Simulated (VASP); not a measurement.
# LiPt2 (Fd-3m) in VASP: a series of runs, part 2 of 2

VASP 6.6.1. The steps go on from the part before.

**3. Single point, r2SCAN**

POSCAR reads:

```
LiPt2
1.0
    0.0000000000      3.6898941582      3.6898941582
    3.6898941582      0.0000000000      3.6898941582
    3.6898941582      3.6898941582      0.0000000000
Li Pt
2 4
Direct
    0.5000000000      0.5000000000      0.5000000000
    0.7500000000      0.7500000000      0.7500000000
    0.1250000000      0.1250000000      0.1250000000
    0.6250000000      0.1250000000      0.1250000000
    0.1250000000      0.1250000000      0.6250000000
    0.1250000000      0.6250000000      0.1250000000
```

INCAR.step1 reads:

```
ALGO = Normal
EDIFF = 1E-4
ENCUT = 520
GGA = PE
ISMEAR = 0
LASPH = T
LCHARG = F
LREAL = F
LWAVE = T
NBANDS = 32
NELM = 60
PREC = Accurate
SIGMA = 0.1
```

INCAR.step2 reads:

```
ALGO = Normal
EDIFF = 1E-6
ENCUT = 520
ISIF = 2
ISMEAR = 0
ISTART = 1
LASPH = T
LCHARG = F
LMIXTAU = T
LREAL = F
LWAVE = F
METAGGA = R2SCAN
NBANDS = 32
NELM = 60
PREC = Accurate
SIGMA = 0.1
```

KPOINTS reads:

```
k-points
0
Gamma
  8 8 8
```

Potentials or basis: VASP PAW PBE potentials, release 64 (Li_sv, Pt).

Run with:

```
$ cat potpaw_PBE.64/Li_sv/POTCAR potpaw_PBE.64/Pt/POTCAR > POTCAR
$ cp INCAR.step1 INCAR
$ mpirun -np 1 vasp_std > vasp.out
$ cp INCAR.step2 INCAR
$ mpirun -np 1 vasp_std > vasp.out
```

OUTCAR:

```text
EDIFF = 1E-6
   ENCUT = 520
   ISIF = 2
   ISMEAR = 0
   ISTART = 1
   LASPH = T
   LREAL = F
   METAGGA = R2SCAN
   NELM = 60
   PREC = Accurate

 ion  position               nearest neighbor table
   1  0.500  0.500  0.500-
   2  0.750  0.750  0.750-
   3  0.125  0.125  0.125-   4 2.61   5 2.61   6 2.61   5 2.61   6 2.61   4 2.61
   4  0.625  0.125  0.125-   3 2.61   5 2.61   6 2.61   3 2.61   5 2.61   6 2.61
   5  0.125  0.125  0.625-   3 2.61   3 2.61   4 2.61   6 2.61   6 2.61   4 2.61
   6  0.125  0.625  0.125-   3 2.61   5 2.61   3 2.61   4 2.61   5 2.61   4 2.61

  LATTYP: Found a face centered cubic cell.
 ALAT       =     7.3797883164

  Lattice vectors:

 A1 = (   0.0000000000,   3.6898941582,   3.6898941582)
 A2 = (   3.6898941582,   0.0000000000,   3.6898941582)
 A3 = (   3.6898941582,   3.6898941582,   0.0000000000)

Analysis of symmetry for initial positions (statically):
=====================================================================
 Subroutine PRICEL returns:
 Original cell was already a primitive cell.

 Routine SETGRP: Setting up the symmetry group for a
 face centered cubic supercell.

 Subroutine GETGRP returns: Found 48 space group operations
 (whereof 24 operations were pure point group operations)
 out of a pool of 48 trial point group operations.

The static configuration has the point symmetry T_d .
 The point group associated with its full space group is O_h .

Analysis of symmetry for dynamics (positions and initial velocities):
=====================================================================
 Subroutine PRICEL returns:
 Original cell was already a primitive cell.

 Routine SETGRP: Setting up the symmetry group for a
 face centered cubic supercell.

 Subroutine GETGRP returns: Found 48 space group operations
 (whereof 24 operations were pure point group operations)
 out of a pool of 48 trial point group operations.

The dynamic configuration has the point symmetry T_d .
 The point group associated with its full space group is O_h .

[... 128 lines left out ...]
  Fermi-wavevector in a.u.,A,eV,Ry     =   1.261741  2.384345 21.660342  1.591990
  Thomas-Fermi vector in A             =   2.395185
   LORBIT       =      0    0 simple, 1 ext, 2 COOP (PROOUT), +10 PAW based schemes
   METAGGA = R2SCAN    functional components
   LHFCALC =     F    Hartree Fock is set to
   AEXX    =    0.0000 exact exchange contribution
   IVDW    =     0    specifies the selected vdW correction
   LEPSILON=     F    determine dielectric tensor
   LRPA    =     F    only Hartree local field effects (RPA)
 non-spin polarized calculation
 Gauss-broadening in eV      SIGMA  =   0.10
  energy-cutoff  :      520.00
  volume of cell :      100.48
 maximum number of plane-waves:      2733
   NGX = 19   NGY = 19   NGZ = 19

 number of electron      46.0000017 magnetization

 Free energy of the ion-electron system (eV)
  ---------------------------------------------------
  ext. energy  EPLUGINS =         0.00000000
  ---------------------------------------------------
  free energy    TOTEN  =      -213.63541649 eV

  energy without entropy =     -213.61903310  energy(sigma->0) =     -213.62722479

 E-fermi :   6.0835     XC(G=0): -11.7441

 val. band max:        6.0671748940   @ k =  -0.2500   0.1250   0.0000
 cond. band min:       6.0918262536   @ k =   0.5000   0.3750   0.1250
 fundamental gap:      0.0246513596
 Fermi energy:         6.0835056731

 k-point     1 :       0.0000    0.0000    0.0000
  band No.  band energies     occupation
      1     -41.2507      2.00000
      2     -41.2443      2.00000
      3      -3.2426      2.00000
      4      -0.0086      2.00000
      5      -0.0043      2.00000
      6      -0.0043      2.00000
[... 829 lines left out ...]
     31      14.2431      0.00000
     32      15.4147      0.00000

 [... further k-points ...]

------------------------ aborting loop because EDIFF is reached ----------------------------------------

  FORCE on cell =-STRESS in cart. coord.  units (eV):
  Direction    XX          YY          ZZ          XY          YZ          ZX
  --------------------------------------------------------------------------------------
  -------------------------------------------------------------------------------------
  Total       -0.0222228     -0.0222228     -0.0222228      0.0000000      0.0000000      0.0000000
  in kB       -0.3543538     -0.3543538     -0.3543538      0.0000000      0.0000000      0.0000000
  external PRESSURE =      -0.3543538 kB  Pullay stress =       0.0000000 kB

 VOLUME and BASIS-vectors are now :
 -----------------------------------------------------------------------------
  energy-cutoff  :      520.00
  volume of cell :      100.48
      direct lattice vectors                 reciprocal lattice vectors
     0.000000000  3.689894158  3.689894158    -0.135505242  0.135505242  0.135505242
     3.689894158  0.000000000  3.689894158     0.135505242 -0.135505242  0.135505242
     3.689894158  3.689894158  0.000000000     0.135505242  0.135505242 -0.135505242

 POSITION                                       TOTAL-FORCE (eV/Angst)
 -----------------------------------------------------------------------------------
      3.68989      3.68989      3.68989        -0.000000     -0.000000     -0.000000
      5.53484      5.53484      5.53484         0.000000      0.000000      0.000000
      0.92247      0.92247      0.92247         0.000000     -0.000000     -0.000000
      0.92247      2.76742      2.76742        -0.000000      0.000000     -0.000000
      2.76742      2.76742      0.92247        -0.000000      0.000000     -0.000000
      2.76742      0.92247      2.76742        -0.000000      0.000000     -0.000000
 -----------------------------------------------------------------------------------
    total drift:                                0.000000     -0.000000      0.000000

  FREE ENERGIE OF THE ION-ELECTRON SYSTEM (eV)
  ---------------------------------------------------
  free  energy   TOTEN  =      -213.6354164855 eV

  energy  without entropy=     -213.6190330960  energy(sigma->0) =     -213.62722479
```

OUTCAR.step1:

```text
EDIFF = 1E-4
   ENCUT = 520
   GGA = PE
   ISMEAR = 0
[... 1078 lines left out ...]
      0.92247      0.92247      0.92247        -0.000000      0.000000      0.000000
      0.92247      2.76742      2.76742         0.000000      0.000000      0.000000
      2.76742      2.76742      0.92247        -0.000000      0.000000      0.000000
      2.76742      0.92247      2.76742         0.000000      0.000000      0.000000
 -----------------------------------------------------------------------------------
    total drift:                                0.000000     -0.000000      0.000000

  FREE ENERGIE OF THE ION-ELECTRON SYSTEM (eV)
  ---------------------------------------------------
  free  energy   TOTEN  =       -30.7866154661 eV

  energy  without entropy=      -30.7695021477  energy(sigma->0) =      -30.77805881
```

OSZICAR.step1:

```text
N       E                     dE             d eps       ncg     rms          rms(c)
DAV:   1     0.282809885244E+03    0.28281E+03   -0.21931E+04  1856   0.144E+03
DAV:   2    -0.165381888807E+02   -0.29935E+03   -0.27844E+03  2080   0.321E+02
DAV:   3    -0.322292663740E+02   -0.15691E+02   -0.15474E+02  2744   0.591E+01
DAV:   4    -0.329925580468E+02   -0.76329E+00   -0.75996E+00  2784   0.113E+01
DAV:   5    -0.330037793527E+02   -0.11221E-01   -0.11220E-01  2376   0.141E+00    0.203E+01
DAV:   6    -0.308965628434E+02    0.21072E+01   -0.58909E+00  2168   0.149E+01    0.101E+01
DAV:   7    -0.308185580013E+02    0.78005E-01   -0.19124E-01  2288   0.212E+00    0.511E+00
DAV:   8    -0.307866110829E+02    0.31947E-01   -0.24446E-02  2400   0.874E-01    0.154E-01
DAV:   9    -0.307865798163E+02    0.31267E-04   -0.25317E-03  2424   0.312E-01    0.884E-02
DAV:  10    -0.307866154661E+02   -0.35650E-04   -0.17739E-04  1728   0.726E-02
   1 F= -.30786615E+02 E0= -.30778059E+02  d E =-.171133E-01
```

Run time: 6.1 min. Hardware: 1 thread of Intel Xeon Platinum 8259CL at 2.50GHz (Skylake/Cascade Lake), shared host; peak memory 0.29 GiB.

What came out:

* Free energy: -213.6354 eV
* Band gap on the k mesh: zero (bands 23 and 24 overlap by 2.48 eV)

Caveat: the cutoff is under 1.25 times the usual one of these potentials, so pressure, stress and relaxed cells hold a basis-set (Pulay) error; the PAW data sets were made with another functional, which shifts forces and pressure a little; spin-orbit coupling is left out, which moves the levels of the heavy elements.

**4. Single point, r2SCAN (17.25 Å³/atom)**

This run uses another cell than the first one, of 17.25 Å³/atom.

POSCAR: that of step 3 with these lines changed.

```diff
@@ -2,5 +2,5 @@
 1.0
-    0.0000000000      3.6898941582      3.6898941582
-    3.6898941582      0.0000000000      3.6898941582
-    3.6898941582      3.6898941582      0.0000000000
+    0.0000000000      3.7264301399      3.7264301399
+    3.7264301399      0.0000000000      3.7264301399
+    3.7264301399      3.7264301399      0.0000000000
 Li Pt
```

INCAR.step1 reads:

```
  PREC = Accurate
  ENCUT = 520
  ISMEAR = 0
  SIGMA = 0.1
  LREAL = F
  LASPH = T
  NELM = 100
  NBANDS = 32
  GGA = PE
  ALGO = Normal
  EDIFF = 1E-4
  LWAVE = T
  LCHARG = F
```

INCAR.step2 reads:

```
  PREC = Accurate
  ENCUT = 520
  EDIFF = 1E-6
  ISMEAR = 0
  SIGMA = 0.1
  LREAL = F
  LASPH = T
  NELM = 100
  ALGO = Normal
  ISIF = 2
  LWAVE = F
  LCHARG = F
  METAGGA = R2SCAN
  LMIXTAU = T
  NBANDS = 32
  ISTART = 1
```

KPOINTS reads:

```
Automatic mesh
0
Gamma
  8 8 8
```

Run with:

```
$ cat potpaw_PBE.64/Li_sv/POTCAR potpaw_PBE.64/Pt/POTCAR > POTCAR
$ cp INCAR.step1 INCAR
$ mpirun -np 1 vasp_std > vasp.out
$ cp INCAR.step2 INCAR
$ mpirun -np 1 vasp_std > vasp.out
```

Run time: 7.2 min. Hardware: 1 thread of Intel Xeon Platinum 8259CL at 2.50GHz (Skylake/Cascade Lake), shared host; peak memory 0.29 GiB.

Results (log left out):

```
Free energy            : -213.5953 eV
Band gap on the k mesh : zero (bands 23 and 24 overlap by 2.36 eV)
```

Levels at points of the mesh, in eV from the Fermi level:
```
           k point  band 19  band 20  band 21  band 22  band 23  band 24  band 25  band 26  band 27  band 28
(0.00, 0.00, 0.00)    -0.67    -0.67     1.59     1.62     1.62     1.62     2.08     2.08     2.08     5.29
(0.50, 0.00, 0.00)    -1.00    -1.00    -0.95    -0.70    -0.70     1.62     2.35     3.09     3.09     5.28
(0.50, 0.50, 0.00)    -2.10    -2.10    -0.99    -0.99    -0.74    -0.74     2.83     2.83     3.07     3.07
```

Caveat: the cutoff is under 1.25 times the usual one of these potentials, so pressure, stress and relaxed cells hold a basis-set (Pulay) error; the PAW data sets were made with another functional, which shifts forces and pressure a little; spin-orbit coupling is left out, which moves the levels of the heavy elements.

The gap in the log of VASP goes by the Fermi energy; the results here count the filled bands.